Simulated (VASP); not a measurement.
# SnAs (Fm-3m) in VASP: phonons with r2SCAN

Aim: the phonons of SnAs with r2SCAN.

Program: VASP 6.6.1. These are calculated values, not measurements. Logs are shortened: lines on timing, memory, paths and dates and some standing lists are left out, and cuts for length are marked.

## 1. The cell of the first run

The structure is cubic, space group Fm-3m (No. 225). The conventional cell has a = 5.751 Å, b = 5.751 Å, c = 5.751 Å, α = 90.00°, β = 90.00°, γ = 90.00°. Sn (site symmetry m-3m) has 6 As at 2.88 Å within 3.8 Å. As (site symmetry m-3m) has 6 Sn at 2.88 Å within 3.8 Å.

## 2. Phonons, r2SCAN

The input, INCAR:

```
ALGO = Normal
EDIFF = 1E-8
ENCUT = 520
IBRION = 6
ISIF = 2
ISMEAR = -1
LASPH = T
LCHARG = F
LMIXTAU = T
LREAL = F
LWAVE = F
METAGGA = R2SCAN
NBANDS = 16
NELM = 100
NFREE = 2
NSW = 1
POTIM = 0.015
PREC = Accurate
SIGMA = 0.15
```

The input, KPOINTS:

```
k-points
0
Gamma
  12 12 12
```

The input, POSCAR:

```
SnAs
1.0
    0.0000000000      2.8756978491      2.8756978491
    2.8756978491      0.0000000000      2.8756978491
    2.8756978491      2.8756978491      0.0000000000
Sn As
1 1
Direct
    0.0000000000      0.0000000000      0.0000000000
    0.5000000000      0.5000000000      0.5000000000
```

Potentials or basis: VASP PAW PBE potentials, release 64 (Sn_d, As).

Launch:

```console
$ cat potpaw_PBE.64/Sn_d/POTCAR potpaw_PBE.64/As/POTCAR > POTCAR
$ mpirun -np 1 vasp_std > vasp.out
```

OUTCAR:

```text
EDIFF = 1E-8
   ENCUT = 520
   IBRION = 6
   ISIF = 2
   ISMEAR = -1
   LASPH = T
   LREAL = F
   METAGGA = R2SCAN
   NELM = 100
   NFREE = 2
   NSW = 1
   POTIM = 0.015
   PREC = Accurate

 ion  position               nearest neighbor table
   1  0.000  0.000  0.000-   2 2.88   2 2.88   2 2.88   2 2.88   2 2.88   2 2.88
   2  0.500  0.500  0.500-   1 2.88   1 2.88   1 2.88   1 2.88   1 2.88   1 2.88

  LATTYP: Found a face centered cubic cell.
 ALAT       =     5.7513956982

  Lattice vectors:

 A1 = (   0.0000000000,   2.8756978491,   2.8756978491)
 A2 = (   2.8756978491,   0.0000000000,   2.8756978491)
 A3 = (   2.8756978491,   2.8756978491,   0.0000000000)

Analysis of symmetry for initial positions (statically):
=====================================================================
 Subroutine PRICEL returns:
 Original cell was already a primitive cell.

 Routine SETGRP: Setting up the symmetry group for a
 face centered cubic supercell.

 Subroutine GETGRP returns: Found 48 space group operations
 (whereof 48 operations were pure point group operations)
 out of a pool of 48 trial point group operations.

The static configuration has the point symmetry O_h .

Analysis of symmetry for dynamics (positions and initial velocities):
=====================================================================
 Subroutine PRICEL returns:
 Original cell was already a primitive cell.

 Routine SETGRP: Setting up the symmetry group for a
 face centered cubic supercell.

 Subroutine GETGRP returns: Found 48 space group operations
 (whereof 48 operations were pure point group operations)
 out of a pool of 48 trial point group operations.

The dynamic configuration has the point symmetry O_h .

 Subroutine INISYM returns: Found 48 space group operations
 (whereof 48 operations are pure point group operations),
 and found     1 'primitive' translations

----------------------------------------------------------------------------------------

                                     Primitive cell

  volume of cell :      47.5620

  direct lattice vectors                    reciprocal lattice vectors
     0.000000000  2.875697849  2.875697849    -0.173870840  0.173870840  0.173870840
     2.875697849  0.000000000  2.875697849     0.173870840 -0.173870840  0.173870840
     2.875697849  2.875697849  0.000000000     0.173870840  0.173870840 -0.173870840

  length of vectors
     4.066850899  4.066850899  4.066850899     0.301153128  0.301153128  0.301153128

  position of ions in fractional coordinates (direct lattice)
     0.000000000  0.000000000  0.000000000
     0.500000000  0.500000000  0.500000000

  ion indices of the primitive-cell ions
   primitive index   ion index
                 1           1
                 2           2

----------------------------------------------------------------------------------------

 KPOINTS: k-points

Automatic generation of k-mesh.
 Grid dimensions read from file:
 generate k-points for:   12   12   12

 Generating k-lattice:

  Cartesian coordinates                     Fractional coordinates (reciprocal lattice)
    -0.014489237  0.014489237  0.014489237     0.083333333  0.000000000  0.000000000
     0.014489237 -0.014489237  0.014489237     0.000000000  0.083333333  0.000000000
[... 52 lines left out ...]
   ISPIN  =      1    spin polarized calculation?
   LNONCOLLINEAR =      F non collinear calculations
   LSORBIT =      F    spin-orbit coupling
   LASPH  =      T    aspherical Exc in radial PAW
   ENCUT  =  520.0 eV  38.22 Ry    6.18 a.u.   7.56  7.56  7.56*2*pi/ulx,y,z
   NELM   =    100;   NELMIN=  2; NELMDL= -5     # of ELM steps
   EDIFF  = 0.1E-07   stopping-criterion for ELM
   LREAL  =      F    real-space projection
   EDIFFG = 0.1E-06   stopping-criterion for IOM
   NSW    =     61    number of steps for IOM
   IBRION =      6    ionic relax: 0-MD 1-quasi-New 2-CG
   NFREE  =      2    steps in history (QN), initial steepest desc. (CG)
   ISIF   =      2    stress and relaxation
   ISYM   =      2    0-nonsym 1-usesym 2-fastsym
   POTIM  = 0.0150    time-step for ionic-motion
   TEBEG  =    0.0;   TEEND  =   0.0 temperature during run
   PSTRESS=    0.0 pullay stress
   NELECT =      19.0000    total number of electrons
   NUPDOWN=      -1.0000    fix difference up-down
   EMIN   =  10.00;   EMAX   =-10.00  energy-range for DOS
   EFERMI =   0.00;   METHOD = LEGACY
   ISMEAR =    -1;   SIGMA  =   0.15  broadening in eV -4-tet -1-fermi 0-gaus
   EFERMI_NEDOS =   21; number of points for ismear=-14 and -15
   IALGO  =     38    algorithm
   IMIX   =      4    mixing-type and parameters
     AMIX     =   0.40;   BMIX     =  1.00
     AMIX_MAG =   1.60;   BMIX_MAG =  1.00
  volume/ion in A,a.u.               =      23.78       160.48
  Fermi-wavevector in a.u.,A,eV,Ry     =   1.205701  2.278444 19.778976  1.453714
  Thomas-Fermi vector in A             =   2.341389
   LORBIT       =      0    0 simple, 1 ext, 2 COOP (PROOUT), +10 PAW based schemes
   METAGGA = R2SCAN    functional components
   LHFCALC =     F    Hartree Fock is set to
   AEXX    =    0.0000 exact exchange contribution
   IVDW    =     0    specifies the selected vdW correction
   LEPSILON=     F    determine dielectric tensor
   LRPA    =     F    only Hartree local field effects (RPA)
 finite differences with symmetry
 non-spin polarized calculation
  energy-cutoff  :      520.00
  volume of cell :       47.56
 maximum number of plane-waves:      1303
   NGX = 15   NGY = 15   NGZ = 15

--------------------------------------- Ionic step        1  -------------------------------------------

 number of electron      18.9999989 magnetization

 Free energy of the ion-electron system (eV)
  ---------------------------------------------------
  ext. energy  EPLUGINS =         0.00000000
  ---------------------------------------------------
  free energy    TOTEN  =       -39.58109434 eV

  energy without entropy =      -39.53766566  energy(sigma->0) =      -39.55938000

------------------------ aborting loop because EDIFF is reached ----------------------------------------

  FORCE on cell =-STRESS in cart. coord.  units (eV):
  Direction    XX          YY          ZZ          XY          YZ          ZX
  --------------------------------------------------------------------------------------
  -------------------------------------------------------------------------------------
  Total        0.0095367      0.0095367      0.0095367     -0.0000000     -0.0000000      0.0000000
  in kB        0.3212554      0.3212554      0.3212554     -0.0000000     -0.0000000      0.0000000
  external PRESSURE =       0.3212554 kB  Pullay stress =       0.0000000 kB
[... 131 lines left out ...]
--------------------------------------- Ionic step        5  -------------------------------------------

 number of electron      18.9999990 magnetization

 Free energy of the ion-electron system (eV)
  ---------------------------------------------------
  ext. energy  EPLUGINS =         0.00000000
  ---------------------------------------------------
  free energy    TOTEN  =       -39.58097822 eV

  energy without entropy =      -39.53754474  energy(sigma->0) =      -39.55926148

 E-fermi :   6.8262     XC(G=0): -10.9003

 val. band max:        6.8242898581   @ k =   0.0833  -0.4167   0.2500
 cond. band min:       6.9717290992   @ k =  -0.0833   0.0833   0.0000
 fundamental gap:      0.1474392411
 Fermi energy:         6.8262196382

 k-point     1 :       0.0000    0.0000    0.0000
  band No.  band energies     occupation
      1     -15.5005      2.00000
      2     -15.5005      2.00000
      3     -15.4829      2.00000
      4     -15.4829      2.00000
      5     -15.4829      2.00000
      6      -6.8778      2.00000
[... 433 lines left out ...]
      3     -15.4761      2.00000
      4     -15.4651      2.00000
      5     -15.4610      2.00000
      6      -4.5780      2.00000
[... 8 lines left out ...]
     15      16.7700      0.00000
     16      17.0444      0.00000

 [... further k-points ...]

------------------------ aborting loop because EDIFF is reached ----------------------------------------

  FORCE on cell =-STRESS in cart. coord.  units (eV):
  Direction    XX          YY          ZZ          XY          YZ          ZX
  --------------------------------------------------------------------------------------
  -------------------------------------------------------------------------------------
  Total        0.0168829      0.0081961      0.0081961      0.0000000     -0.0000000      0.0000000
  in kB        0.5687203      0.2760941      0.2760941      0.0000000     -0.0000000      0.0000000
  external PRESSURE =       0.3736362 kB  Pullay stress =       0.0000000 kB
[... 17 lines left out ...]
  FREE ENERGIE OF THE ION-ELECTRON SYSTEM (eV)
  ---------------------------------------------------
  free  energy   TOTEN  =       -39.5809782243 eV

  energy  without entropy=      -39.5375447449  energy(sigma->0) =      -39.55926148

 INTERNAL STRAIN TENSORS FROM DISPLACED ATOMS
 ============================================

 INTERNAL STRAIN TENSOR FOR ION    1 for displacements in x,y,z  (eV/Angst):
          X           Y           Z          XY          YZ          ZX
  --------------------------------------------------------------------------------
  x     0.00000     0.00000     0.00000     0.00000     0.00000     0.00000
  y     0.00000     0.00000     0.00000     0.00000     0.00000     0.00000
  z     0.00000     0.00000     0.00000     0.00000     0.00000     0.00000

 INTERNAL STRAIN TENSOR FOR ION    2 for displacements in x,y,z  (eV/Angst):
          X           Y           Z          XY          YZ          ZX
  --------------------------------------------------------------------------------
  x     0.00000     0.00000     0.00000     0.00000     0.00000     0.00000
  y     0.00000     0.00000     0.00000     0.00000     0.00000     0.00000
  z     0.00000     0.00000     0.00000     0.00000     0.00000     0.00000

 Eigenvectors and eigenvalues of the dynamical matrix
 ----------------------------------------------------

   1 f  =    2.343172 THz    14.722586 2PiTHz   78.159816 cm-1     9.690578 meV
             X         Y         Z           dx          dy          dz
      0.000000  0.000000  0.000000     0.000000    0.620275    0.000000
      2.875698  2.875698  2.875698     0.000000   -0.784385    0.000000
[... 21 lines left out ...]
   6 f/i=    0.005268 THz     0.033101 2PiTHz    0.175727 cm-1     0.021787 meV
             X         Y         Z           dx          dy          dz
      0.000000  0.000000  0.000000     0.000000    0.000000    0.784385
      2.875698  2.875698  2.875698     0.000000    0.000000    0.620275

 ELASTIC MODULI CONTR FROM IONIC RELAXATION (kBar)
 Direction    XX          YY          ZZ          XY          YZ          ZX
 --------------------------------------------------------------------------------
 XX           0.0000      0.0000      0.0000      0.0000      0.0000      0.0000
 YY           0.0000      0.0000      0.0000      0.0000      0.0000      0.0000
 ZZ           0.0000      0.0000      0.0000      0.0000      0.0000      0.0000
 XY           0.0000      0.0000      0.0000      0.0000      0.0000      0.0000
 YZ           0.0000      0.0000      0.0000      0.0000      0.0000      0.0000
 ZX           0.0000      0.0000      0.0000      0.0000      0.0000      0.0000
 --------------------------------------------------------------------------------
```

It took 16 min on 1 thread of Intel Xeon 6975P-C (Granite Rapids), shared host; peak memory 0.33 GiB.

What came out:

| Property | Result |
| --- | --- |
| Highest phonon frequency at Γ | 78 cm⁻¹ |

Phonon frequencies in cm⁻¹ (negative: imaginary):
| q point | frequencies |
| --- | --- |
| (0.000, 0.000, 0.000) | 0 0 0 78 78 78 |

Caveat: the PAW data sets were made with another functional, which shifts forces and pressure a little; spin-orbit coupling is left out, which moves the levels of the heavy elements.
